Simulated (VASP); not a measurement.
# LuBi2ClO4 (P4/mmm) in VASP: single point with PBEsol

Aim: the single point of LuBi2ClO4 with PBEsol.

All numbers are computed with VASP 6.6.1; they aren't measurements. Logs are shortened: lines on timing, memory, paths and dates and some standing lists are left out, and cuts for length are marked.

### 1 The cell of the first run

Symmetry: P4/mmm, No. 123, tetragonal system. Conventional cell: a = 3.817 Å, b = 3.817 Å, c = 8.811 Å, α = 90.00°, β = 90.00°, γ = 90.00°. Within 3.1 Å of Lu (site symmetry 4/mmm) lie 8 O at 2.33 Å. Within 2.9 Å of Bi (site symmetry 4mm) lie 4 O at 2.22 Å. Within 4.5 Å of Cl (site symmetry 4/mmm) lie 8 Bi at 3.32 Å and 8 O at 3.61 Å and 4 Cl at 3.82 Å and 2 Lu at 4.41 Å. Within 2.9 Å of O (site symmetry 2mm) lie 2 Bi at 2.22 Å and 2 Lu at 2.33 Å and 5 O at 2.67 to 2.70 Å.

### 2 Single point, PBEsol

INCAR reads:

```
SYSTEM = LuBi2ClO4
  ALGO = Normal
  EDIFF = 1E-6
  ENCUT = 600
  GGA = PS
  GGA_COMPAT = .False.
  ISIF = 2
  ISMEAR = 0
  LASPH = .True.
  LCHARG = .False.
  LREAL = .False.
  LWAVE = .False.
  NBANDS = 53
  NELM = 120
  PREC = Accurate
  SIGMA = 0.02
```

KPOINTS reads:

```
k-points
0
Gamma
  9 9 6
  0 0 0
```

POSCAR reads:

```
LuBi2ClO4
1.0
    3.8174312208      0.0000000000      0.0000000000
    0.0000000000      3.8174312208      0.0000000000
    0.0000000000      0.0000000000      8.8106238818
Lu Bi Cl O
1 2 1 4
Direct
    0.0000000000      0.0000000000      0.0000000000
    0.5000000000      0.5000000000      0.7197305855
    0.5000000000      0.5000000000      0.2802694145
    0.0000000000      0.0000000000      0.5000000000
    0.5000000000      0.0000000000      0.8482789465
    0.0000000000      0.5000000000      0.8482789465
    0.5000000000      0.0000000000      0.1517210535
    0.0000000000      0.5000000000      0.1517210535
```

Potentials or basis: VASP PAW PBE potentials, release 64 (Lu, Bi_d, Cl, O).

Run with:

```bash
$ cat potpaw_PBE.64/Lu/POTCAR potpaw_PBE.64/Bi_d/POTCAR potpaw_PBE.64/Cl/POTCAR potpaw_PBE.64/O/POTCAR > POTCAR
$ mpirun -np 1 vasp_std > vasp.out
```

OUTCAR:

```text
SYSTEM = LuBi2ClO4
   EDIFF = 1E-6
   ENCUT = 600
   GGA = PS
   ISIF = 2
   ISMEAR = 0
   LASPH = .True.
   LREAL = .False.
   NELM = 120
   PREC = Accurate

 ion  position               nearest neighbor table
   1  0.000  0.000  0.000-   5 2.33   6 2.33   7 2.33   8 2.33   6 2.33   8 2.33   5 2.33   7 2.33
                             2 3.66   3 3.66   2 3.66   3 3.66   2 3.66   3 3.66   2 3.66   3 3.66
   2  0.500  0.500  0.720-   5 2.22   6 2.22   5 2.22   6 2.22   1 3.66   1 3.66   1 3.66   1 3.66
                             3 3.87
   3  0.500  0.500  0.280-   7 2.22   8 2.22   7 2.22   8 2.22   1 3.66   1 3.66   1 3.66   1 3.66
                             2 3.87
   4  0.000  0.000  0.500-
   5  0.500  0.000  0.848-   2 2.22   2 2.22   1 2.33   1 2.33
   6  0.000  0.500  0.848-   2 2.22   2 2.22   1 2.33   1 2.33
   7  0.500  0.000  0.152-   3 2.22   3 2.22   1 2.33   1 2.33
   8  0.000  0.500  0.152-   3 2.22   3 2.22   1 2.33   1 2.33

  LATTYP: Found a simple tetragonal cell.
 ALAT       =     3.8174312208
 C/A-ratio  =     2.3079980679

  Lattice vectors:

 A1 = (   3.8174312208,   0.0000000000,   0.0000000000)
 A2 = (   0.0000000000,   3.8174312208,   0.0000000000)
 A3 = (   0.0000000000,   0.0000000000,   8.8106238818)

Analysis of symmetry for initial positions (statically):
=====================================================================
 Subroutine PRICEL returns:
 Original cell was already a primitive cell.

 Routine SETGRP: Setting up the symmetry group for a
 simple tetragonal supercell.

 Subroutine GETGRP returns: Found 16 space group operations
 (whereof 16 operations were pure point group operations)
 out of a pool of 16 trial point group operations.

The static configuration has the point symmetry D_4h.

Analysis of symmetry for dynamics (positions and initial velocities):
=====================================================================
 Subroutine PRICEL returns:
 Original cell was already a primitive cell.

 Routine SETGRP: Setting up the symmetry group for a
 simple tetragonal supercell.

 Subroutine GETGRP returns: Found 16 space group operations
 (whereof 16 operations were pure point group operations)
 out of a pool of 16 trial point group operations.

The dynamic configuration has the point symmetry D_4h.

 Subroutine INISYM returns: Found 16 space group operations
 (whereof 16 operations are pure point group operations),
[... 111 lines left out ...]
   NSW    =      0    number of steps for IOM
   IBRION =     -1    ionic relax: 0-MD 1-quasi-New 2-CG
   NFREE  =      0    steps in history (QN), initial steepest desc. (CG)
   ISIF   =      2    stress and relaxation
   ISYM   =      2    0-nonsym 1-usesym 2-fastsym
   POTIM  = 0.5000    time-step for ionic-motion
   TEBEG  =    0.0;   TEEND  =   0.0 temperature during run
   PSTRESS=    0.0 pullay stress
   NELECT =      86.0000    total number of electrons
   NUPDOWN=      -1.0000    fix difference up-down
   EMIN   =  10.00;   EMAX   =-10.00  energy-range for DOS
   EFERMI =   0.00;   METHOD = LEGACY
   ISMEAR =     0;   SIGMA  =   0.02  broadening in eV -4-tet -1-fermi 0-gaus
   EFERMI_NEDOS =   21; number of points for ismear=-14 and -15
   IALGO  =     38    algorithm
   IMIX   =      4    mixing-type and parameters
     AMIX     =   0.40;   BMIX     =  1.00
     AMIX_MAG =   1.60;   BMIX_MAG =  1.00
  volume/ion in A,a.u.               =      16.05       108.31
  Fermi-wavevector in a.u.,A,eV,Ry     =   1.432379  2.706804 27.915204  2.051710
  Thomas-Fermi vector in A             =   2.552013
   LORBIT       =      0    0 simple, 1 ext, 2 COOP (PROOUT), +10 PAW based schemes
   GGA     = PS    functional components
   LHFCALC =     F    Hartree Fock is set to
   AEXX    =    0.0000 exact exchange contribution
   IVDW    =     0    specifies the selected vdW correction
   LEPSILON=     F    determine dielectric tensor
   LRPA    =     F    only Hartree local field effects (RPA)
 non-spin polarized calculation
 Gauss-broadening in eV      SIGMA  =   0.02
  energy-cutoff  :      600.00
  volume of cell :      128.40
 maximum number of plane-waves:      4303
   NGX = 15   NGY = 15   NGZ = 35

 number of electron      86.0000040 magnetization

 Free energy of the ion-electron system (eV)
  ---------------------------------------------------
  ext. energy  EPLUGINS =         0.00000000
  ---------------------------------------------------
  free energy    TOTEN  =       -52.87487547 eV

  energy without entropy =      -52.87487547  energy(sigma->0) =      -52.87487547

 E-fermi :   4.8083     XC(G=0): -10.9904

 val. band max:        4.6217075376   @ k =   0.4444   0.4444   0.5000
 cond. band min:       5.8242672854   @ k =   0.0000   0.0000   0.0000
 fundamental gap:      1.2025597478
 Fermi energy:         4.8082514883

 k-point     1 :       0.0000    0.0000    0.0000
  band No.  band energies     occupation
      1     -48.9651      2.00000
      2     -19.8981      2.00000
      3     -19.7074      2.00000
      4     -19.7074      2.00000
      5     -17.5303      2.00000
      6     -17.5243      2.00000
[... 1333 lines left out ...]
     52      12.9503      0.00000
     53      13.4525      0.00000

 [... further k-points ...]

------------------------ aborting loop because EDIFF is reached ----------------------------------------

  FORCE on cell =-STRESS in cart. coord.  units (eV):
  Direction    XX          YY          ZZ          XY          YZ          ZX
  --------------------------------------------------------------------------------------
  -------------------------------------------------------------------------------------
  Total        0.2372947      0.2372947      0.2147895      0.0000000     -0.0000000      0.0000000
  in kB        2.9610760      2.9610760      2.6802447      0.0000000     -0.0000000      0.0000000
  external PRESSURE =       2.8674656 kB  Pullay stress =       0.0000000 kB

 VOLUME and BASIS-vectors are now :
 -----------------------------------------------------------------------------
  energy-cutoff  :      600.00
  volume of cell :      128.40
      direct lattice vectors                 reciprocal lattice vectors
     3.817431221  0.000000000  0.000000000     0.261956259  0.000000000  0.000000000
     0.000000000  3.817431221  0.000000000     0.000000000  0.261956259  0.000000000
     0.000000000  0.000000000  8.810623882     0.000000000  0.000000000  0.113499341

 POSITION                                       TOTAL-FORCE (eV/Angst)
 -----------------------------------------------------------------------------------
      0.00000      0.00000      0.00000         0.000000     -0.000000      0.000000
      1.90872      1.90872      6.34128        -0.000000      0.000000     -0.071964
      1.90872      1.90872      2.46935         0.000000      0.000000      0.071964
      0.00000      0.00000      4.40531         0.000000     -0.000000      0.000000
      1.90872      0.00000      7.47387         0.000000     -0.000000     -0.007466
      0.00000      1.90872      7.47387         0.000000     -0.000000     -0.007466
      1.90872      0.00000      1.33676         0.000000     -0.000000      0.007466
      0.00000      1.90872      1.33676         0.000000     -0.000000      0.007466
 -----------------------------------------------------------------------------------
    total drift:                                0.000000      0.000000      0.000000

  FREE ENERGIE OF THE ION-ELECTRON SYSTEM (eV)
  ---------------------------------------------------
  free  energy   TOTEN  =       -52.8748754669 eV

  energy  without entropy=      -52.8748754669  energy(sigma->0) =      -52.87487547
```

It took 8.3 min on 1 thread of AMD EPYC 7R13 (Zen 3), shared host; peak memory 0.54 GiB.

What came out:

| Property | Result |
| --- | --- |
| Free energy | -52.8749 eV |
| Pressure | 0.3 GPa |
| Largest force | 0.072 eV/Å |
| Band gap on the k mesh | 1.20 eV (least direct gap 1.46 eV) |

Forces on the atoms (eV/Å):
```
Lu   0.000  0.000  0.000
Bi   0.000  0.000 -0.072
Bi   0.000  0.000  0.072
Cl   0.000  0.000  0.000
O    0.000  0.000 -0.007
O    0.000  0.000 -0.007
O    0.000  0.000  0.007
O    0.000  0.000  0.007
```

Caveat: the PAW data sets were made with another functional, which shifts forces and pressure a little; spin-orbit coupling is left out, which moves the levels of the heavy elements.
